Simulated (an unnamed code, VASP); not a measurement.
## AlHO2 (Bohmite) in two plane-wave programs

Wanted: the spread between two codes on one cell, functional and k mesh. The cell is taken from a series of runs on this material, whose earlier steps may have relaxed, scaled, displaced or heated it; both programs get it as it stands.

Calculated with the unnamed code; plane waves, with VASP 6.6.1 beside it; PBE.

## 1. Starting point

It takes space group Cmc2_1 (No. 36, orthorhombic). Conventional cell: a = 2.876 Å, b = 12.240 Å, c = 3.709 Å, α = 90.00°, β = 90.00°, γ = 90.00°. Nearest to Al lie 6 O at 1.81 to 1.95 Å. Nearest to H lie 1 O at 0.93 Å. Nearest to O lie 4 Al at 1.81 to 1.95 Å. Nearest to O lie 2 H at 0.93 to 1.81 Å and 2 Al at 1.90 Å. Farther neighbours and most contacts between anions are not listed.

## 2. VASP: relaxation of cell and atoms, PBE

The relaxed volume is the usual yardstick between codes: in a stiff, nearly cubic crystal its relative difference is about their pressure difference at one cell divided by the bulk modulus.

Lines of VASP's logs that name or quote its potential files are left out.

INCAR

```
SYSTEM = AlHO2
PREC = Accurate
ENCUT = 600
EDIFF = 1E-07
NELM = 120
ISMEAR = 0
SIGMA = 0.02
LREAL = .FALSE.
ALGO = Normal
GGA = PE
NBANDS = 24
LORBIT = 11
LWAVE = .FALSE.
LCHARG = .FALSE.
ISIF = 3
IBRION = 2
NSW = 80
EDIFFG = -0.005
LASPH = .TRUE.
GGA_COMPAT = .FALSE.
NELMIN = 4
EFERMI = MIDGAP
KPAR = 2
```

POSCAR

```
AlHO2
1.0
    1.4380000000     -6.1200000000      0.0000000000
    1.4380000000      6.1200000000      0.0000000000
    0.0000000000      0.0000000000      3.7090000000
Al H O
2 2 4
Direct
    0.3166000000      0.6834000000      0.2500000000
    0.6834000000      0.3166000000      0.7500000000
    0.9798000000      0.0202000000      0.3804001078
    0.0202000000      0.9798000000      0.8804001078
    0.7099000000      0.2901000000      0.2313000809
    0.2901000000      0.7099000000      0.7313000809
    0.9182000000      0.0818000000      0.2344001078
    0.0818000000      0.9182000000      0.7344001078
```

KPOINTS

```
Automatic mesh
0
Gamma
8 8 6
0 0 0
```

PAW data sets: Al, H and O (PBE family, release 64).

The run is started by

```
$ mpirun -np 2 vasp_std
```

Numbers of over 12 decimals in the logs are rounded to 6 here.

The program printed:

```text
[banner, memory and clock lines left out]
running    2 mpi-ranks, on    1 nodes
 distrk:  each k-point on    1 cores,    2 groups
 distr:  one band on    1 cores,    1 groups

 POSCAR found type information on POSCAR AlH O
 POSCAR found :  3 types and       8 ions
 LDA part: xc-table for (Slater+PW92), standard interpolation
 POSCAR, INCAR and KPOINTS ok, starting setup
 FFT: planning ... GRIDC
 FFT: planning ... GRID_SOFT
 FFT: planning ... GRID
 WAVECAR not read
 entering main loop
       N       E                     dE             d eps       ncg     rms          rms(c)
DAV:   1     0.162858908634E+03    0.16286E+03   -0.18145E+04  4040   0.140E+03
DAV:   2    -0.487371525191E+02   -0.21160E+03   -0.20177E+03  5440   0.293E+02
DAV:   3    -0.580647580910E+02   -0.93276E+01   -0.92949E+01  5352   0.623E+01
DAV:   4    -0.581435111297E+02   -0.78753E-01   -0.78741E-01  4720   0.657E+00
DAV:   5    -0.581445725132E+02   -0.10614E-02   -0.10613E-02  5336   0.764E-01    0.148E+01
DAV:   6    -0.522605666033E+02    0.58840E+01   -0.18551E+01  5200   0.284E+01    0.516E+00
DAV:   7    -0.522013256851E+02    0.59241E-01   -0.70416E-01  5176   0.543E+00    0.295E+00
DAV:   8    -0.521672032202E+02    0.34122E-01   -0.87295E-02  5320   0.305E+00    0.712E-01
DAV:   9    -0.521687318387E+02   -0.15286E-02   -0.26980E-02  5296   0.153E+00    0.246E-01
DAV:  10    -0.521701451810E+02   -0.14133E-02   -0.37882E-03  4528   0.430E-01    0.120E-01
DAV:  11    -0.521705151741E+02   -0.36999E-03   -0.11299E-03  4848   0.232E-01    0.371E-02
DAV:  12    -0.521705263544E+02   -0.11180E-04   -0.11962E-04  5144   0.993E-02    0.206E-02
DAV:  13    -0.521705296406E+02   -0.32862E-05   -0.51313E-05  4888   0.587E-02    0.110E-02
DAV:  14    -0.521705295063E+02    0.13428E-06   -0.96884E-06  4624   0.284E-02    0.388E-03
DAV:  15    -0.521705297785E+02   -0.27224E-06   -0.10495E-06  5224   0.792E-03    0.173E-03
DAV:  16    -0.521705297653E+02    0.13221E-07   -0.12264E-07  3336   0.277E-03
   1 F= -.52170530E+02 E0= -.52170530E+02  d E =-.521705E+02
[... from here on, the cycles between the ionic steps are left out ...]
   2 F= -.50594668E+02 E0= -.50594668E+02  d E =0.157586E+01
   3 F= -.52387390E+02 E0= -.52387390E+02  d E =-.216861E+00
  21 F= -.52502222E+02 E0= -.52502222E+02  d E =-.252641E-03
  22 F= -.52502442E+02 E0= -.52502442E+02  d E =-.220351E-03
  23 F= -.52502442E+02 E0= -.52502442E+02  d E =-.220302E-03
  24 F= -.52502472E+02 E0= -.52502472E+02  d E =-.294373E-04
  25 F= -.52502481E+02 E0= -.52502481E+02  d E =-.391717E-04
  26 F= -.52502505E+02 E0= -.52502505E+02  d E =-.231244E-04
  27 F= -.52502514E+02 E0= -.52502514E+02  d E =-.326454E-04
  28 F= -.52502527E+02 E0= -.52502527E+02  d E =-.130568E-04
  29 F= -.52502528E+02 E0= -.52502528E+02  d E =-.134803E-04
  30 F= -.52502544E+02 E0= -.52502544E+02  d E =-.162055E-04
  31 F= -.52502564E+02 E0= -.52502564E+02  d E =-.365042E-04
 curvature:  -3.71 expect dE=-0.711E-04 dE for cont linesearch -0.904E-08
 trial: gam= 0.51190 g(F)=  0.142E-04 g(S)=  0.496E-05 ort =-0.568E-06 (trialstep = 0.813E+00)
 search vector abs. value=  0.533E-04
 bond charge predicted
       N       E                     dE             d eps       ncg     rms          rms(c)
DAV:   1    -0.525025804677E+02   -0.16328E-04   -0.33410E-03  4032   0.417E-01    0.253E-02
DAV:   2    -0.525025744648E+02    0.60029E-05   -0.87461E-05  5376   0.663E-02    0.795E-03
DAV:   3    -0.525025736222E+02    0.84263E-06   -0.35582E-06  4856   0.134E-02    0.320E-03
DAV:   4    -0.525025734420E+02    0.18016E-06   -0.44961E-07  5336   0.633E-03    0.139E-03
DAV:   5    -0.525025733939E+02    0.48141E-07   -0.10201E-07  3544   0.293E-03
  32 F= -.52502573E+02 E0= -.52502573E+02  d E =-.929059E-05
 trial-energy change:   -0.000009  1 .order   -0.000009   -0.000015   -0.000003
 step:   1.0234(harm=  1.0234)  dis= 0.00086  next Energy=   -52.502574 (dE=-0.966E-05)
 reached required accuracy - stopping structural energy minimisation
```

From OUTCAR (step 2):

```text
ion  position               nearest neighbor table
   1  0.317  0.683  0.250-   6 1.81   7 1.90   7 1.90   5 1.94   5 1.94   6 1.95   2 2.86   2 2.86
                             2 2.86   2 2.86
   2  0.683  0.317  0.750-   5 1.81   8 1.90   8 1.90   6 1.94   6 1.94   5 1.95   1 2.86   1 2.86
                             1 2.86   1 2.86
   3  0.980  0.020  0.380-   7 0.93
   4  0.020  0.980  0.880-   8 0.93
   5  0.710  0.290  0.231-   2 1.81   1 1.94   1 1.94   2 1.95
   6  0.290  0.710  0.731-   1 1.81   2 1.94   2 1.94   1 1.95
   7  0.918  0.082  0.234-   3 0.93   1 1.90   1 1.90
   8  0.082  0.918  0.734-   4 0.93   2 1.90   2 1.90

  LATTYP: Found a base centered orthorhombic cell.
 ALAT       =     2.8760000000
 B/A-ratio  =     4.2559109875
 C/A-ratio  =     1.2896383866

 Subroutine GETGRP returns: Found  4 space group operations
 (whereof  2 operations were pure point group operations)

The static configuration has the point symmetry C_1h.
 The point group associated with its full space group is C_2v.

 Found     84 irreducible k-points:

   k-points           NKPTS =     84   k-points in BZ     NKDIM =     84   number of bands    NBANDS=     24

   dimension x,y,z NGX =    50 NGY =   50 NGZ =   30
   dimension x,y,z NGXF=   100 NGYF=  100 NGZF=   60

   ENCUT  =  600.0 eV  44.10 Ry    6.64 a.u.  12.56 12.56  7.41*2*pi/ulx,y,z

   NELECT =      32.0000    total number of electrons

 k-points in reciprocal lattice and weights: Automatic mesh
   0.00000000  0.00000000  0.00000000       0.003
   0.12500000 -0.00000000  0.00000000       0.010
   0.25000000 -0.00000000  0.00000000       0.010
   0.37500000  0.00000000  0.00000000       0.010
   0.50000000 -0.00000000  0.00000000       0.005
   0.12500000  0.12500000  0.00000000       0.005
   0.25000000  0.12500000  0.00000000       0.010
   0.37500000  0.12500000  0.00000000       0.010
   0.50000000  0.12500000  0.00000000       0.010
[...]
-0.37500000  0.37500000  0.50000000       0.005
   0.50000000  0.50000000  0.50000000       0.003

 average (electrostatic) potential at core
       1 -74.4050       2 -74.4050       3 -34.0704       4 -34.0704       5 -69.7205
       6 -69.7205       7 -70.6238       8 -70.6238

 E-fermi :   6.1385

 k-point     1 :       0.0000    0.0000    0.0000
  band No.  band energies     occupation
    ...
     12       1.4652      2.00000
     13       2.2004      2.00000
     14       2.7682      2.00000
     15       2.8086      2.00000
     16       3.5082      2.00000
     17       8.7650      0.00000
     18      12.4484      0.00000
     19      12.7867      0.00000
     20      13.3516      0.00000
     21      15.2714      0.00000
    ...

 k-point     2 :       0.1250   -0.0000    0.0000
  band No.  band energies     occupation
    ...
     12       1.5995      2.00000
     13       1.8598      2.00000
     14       2.6050      2.00000
     15       2.8263      2.00000
     16       3.0538      2.00000
     17       9.4032      0.00000
     18      12.9313      0.00000
     19      13.0949      0.00000
     20      13.6546      0.00000
     21      15.3107      0.00000
    ...

 k-point     3 :       0.2500   -0.0000    0.0000
  band No.  band energies     occupation
    ...
     12       1.3629      2.00000
     13       1.4550      2.00000
     14       2.1890      2.00000
     15       2.4776      2.00000
     16       2.8047      2.00000
     17      10.7151      0.00000
     18      13.2186      0.00000
     19      13.8634      0.00000
     20      14.2188      0.00000
     21      15.0525      0.00000
    ...

  Total        0.0013761     -0.0012553      0.0112236      0.0000000      0.0000000      0.0000000
  in kB        0.0336186     -0.0306666      0.2741927      0.0000000      0.0000000      0.0000000
  external PRESSURE =       0.0923816 kB  Pullay stress =       0.0000000 kB

  energy-cutoff  :      600.00
  volume of cell :       65.58
      direct lattice vectors                 reciprocal lattice vectors
     1.447092402 -6.068376388  0.000000000     0.345520438 -0.082394362  0.000000000
     1.447092402  6.068376388  0.000000000     0.345520438  0.082394362  0.000000000
     0.000000000  0.000000000  3.734110971     0.000000000  0.000000000  0.267801361

 POSITION                                       TOTAL-FORCE (eV/Angst)
 -----------------------------------------------------------------------------------
      1.44709      2.19690      0.84966         0.000000      0.001343      0.001702
      1.44709     -2.19690      2.71672         0.000000     -0.001343      0.001702
      1.44709     -5.81551      1.55752         0.000000      0.000913     -0.001031
      1.44709      5.81551      3.42457         0.000000     -0.000913     -0.001031
      1.44709     -2.54391      0.85207         0.000000     -0.000726     -0.001825
      1.44709      2.54391      2.71912         0.000000      0.000726     -0.001825
      1.44709     -5.11832      0.83372         0.000000      0.000941      0.001153
      1.44709      5.11832      2.70077         0.000000     -0.000941      0.001153
 -----------------------------------------------------------------------------------
    total drift:                                0.000000     -0.000000     -0.000393

  FREE ENERGIE OF THE ION-ELECTRON SYSTEM (eV)
  ---------------------------------------------------
  free  energy   TOTEN  =       -52.5025733939 eV

  energy  without entropy=      -52.5025733939  energy(sigma->0) =      -52.50257339

 reached required accuracy - stopping structural energy minimisation

 total charge
# of ion       s       p       d       tot
------------------------------------------
    1        0.304   0.386   0.000   0.690
    2        0.304   0.386   0.000   0.690
    3        0.564   0.124   0.000   0.688
    4        0.564   0.124   0.000   0.688
    5        1.545   3.626   0.000   5.170
    6        1.545   3.626   0.000   5.170
    7        1.546   3.650   0.000   5.196
    8        1.546   3.650   0.000   5.196
--------------------------------------------------
tot          7.916  15.571   0.000  23.487

[... 3 further parts left out ...]
```

CONTCAR:

```
AlHO2
   1.00000000000000
     1.4470924021227438   -6.0683763882306092    0.0000000000000000
     1.4470924021227438    6.0683763882306092    0.0000000000000000
     0.0000000000000000    0.0000000000000000    3.7341109713892027
  Al              H               O
     2     2     4
Direct
     0.3189875805490978    0.6810124194509025    0.2275401184947915
     0.6810124194509025    0.3189875805490978    0.7275401184947913
     0.9791652158060812    0.0208347841939190    0.4171046500224015
     0.0208347841939190    0.9791652158060812    0.9171046500224016
     0.7096034684475435    0.2903965315524566    0.2281847965097543
     0.2903965315524566    0.7096034684475435    0.7281847965097544
     0.9217209048483402    0.0782790951516599    0.2232707314730503
     0.0782790951516599    0.9217209048483402    0.7232707314730503
```

The run keeps the 4 symmetry operations of its start, so it cannot find a distortion of lower symmetry.

(Continued in part 2 of 2.)

[Lines on the potential files, build, host, timing and source positions are cut from VASP's logs without a mark.]

[Logs are printed without paths, hosts, clocks, repeated set-up lines and the standing remarks that a program may print on its own settings, such as how far it seeks lower states.]

[Hosts, paths, dates, database ids (printed as entryN), source tags and the programs' standing remarks are cut or masked in the printed files.]

[VASP runs that did not converge can be left out without a line of their own.]
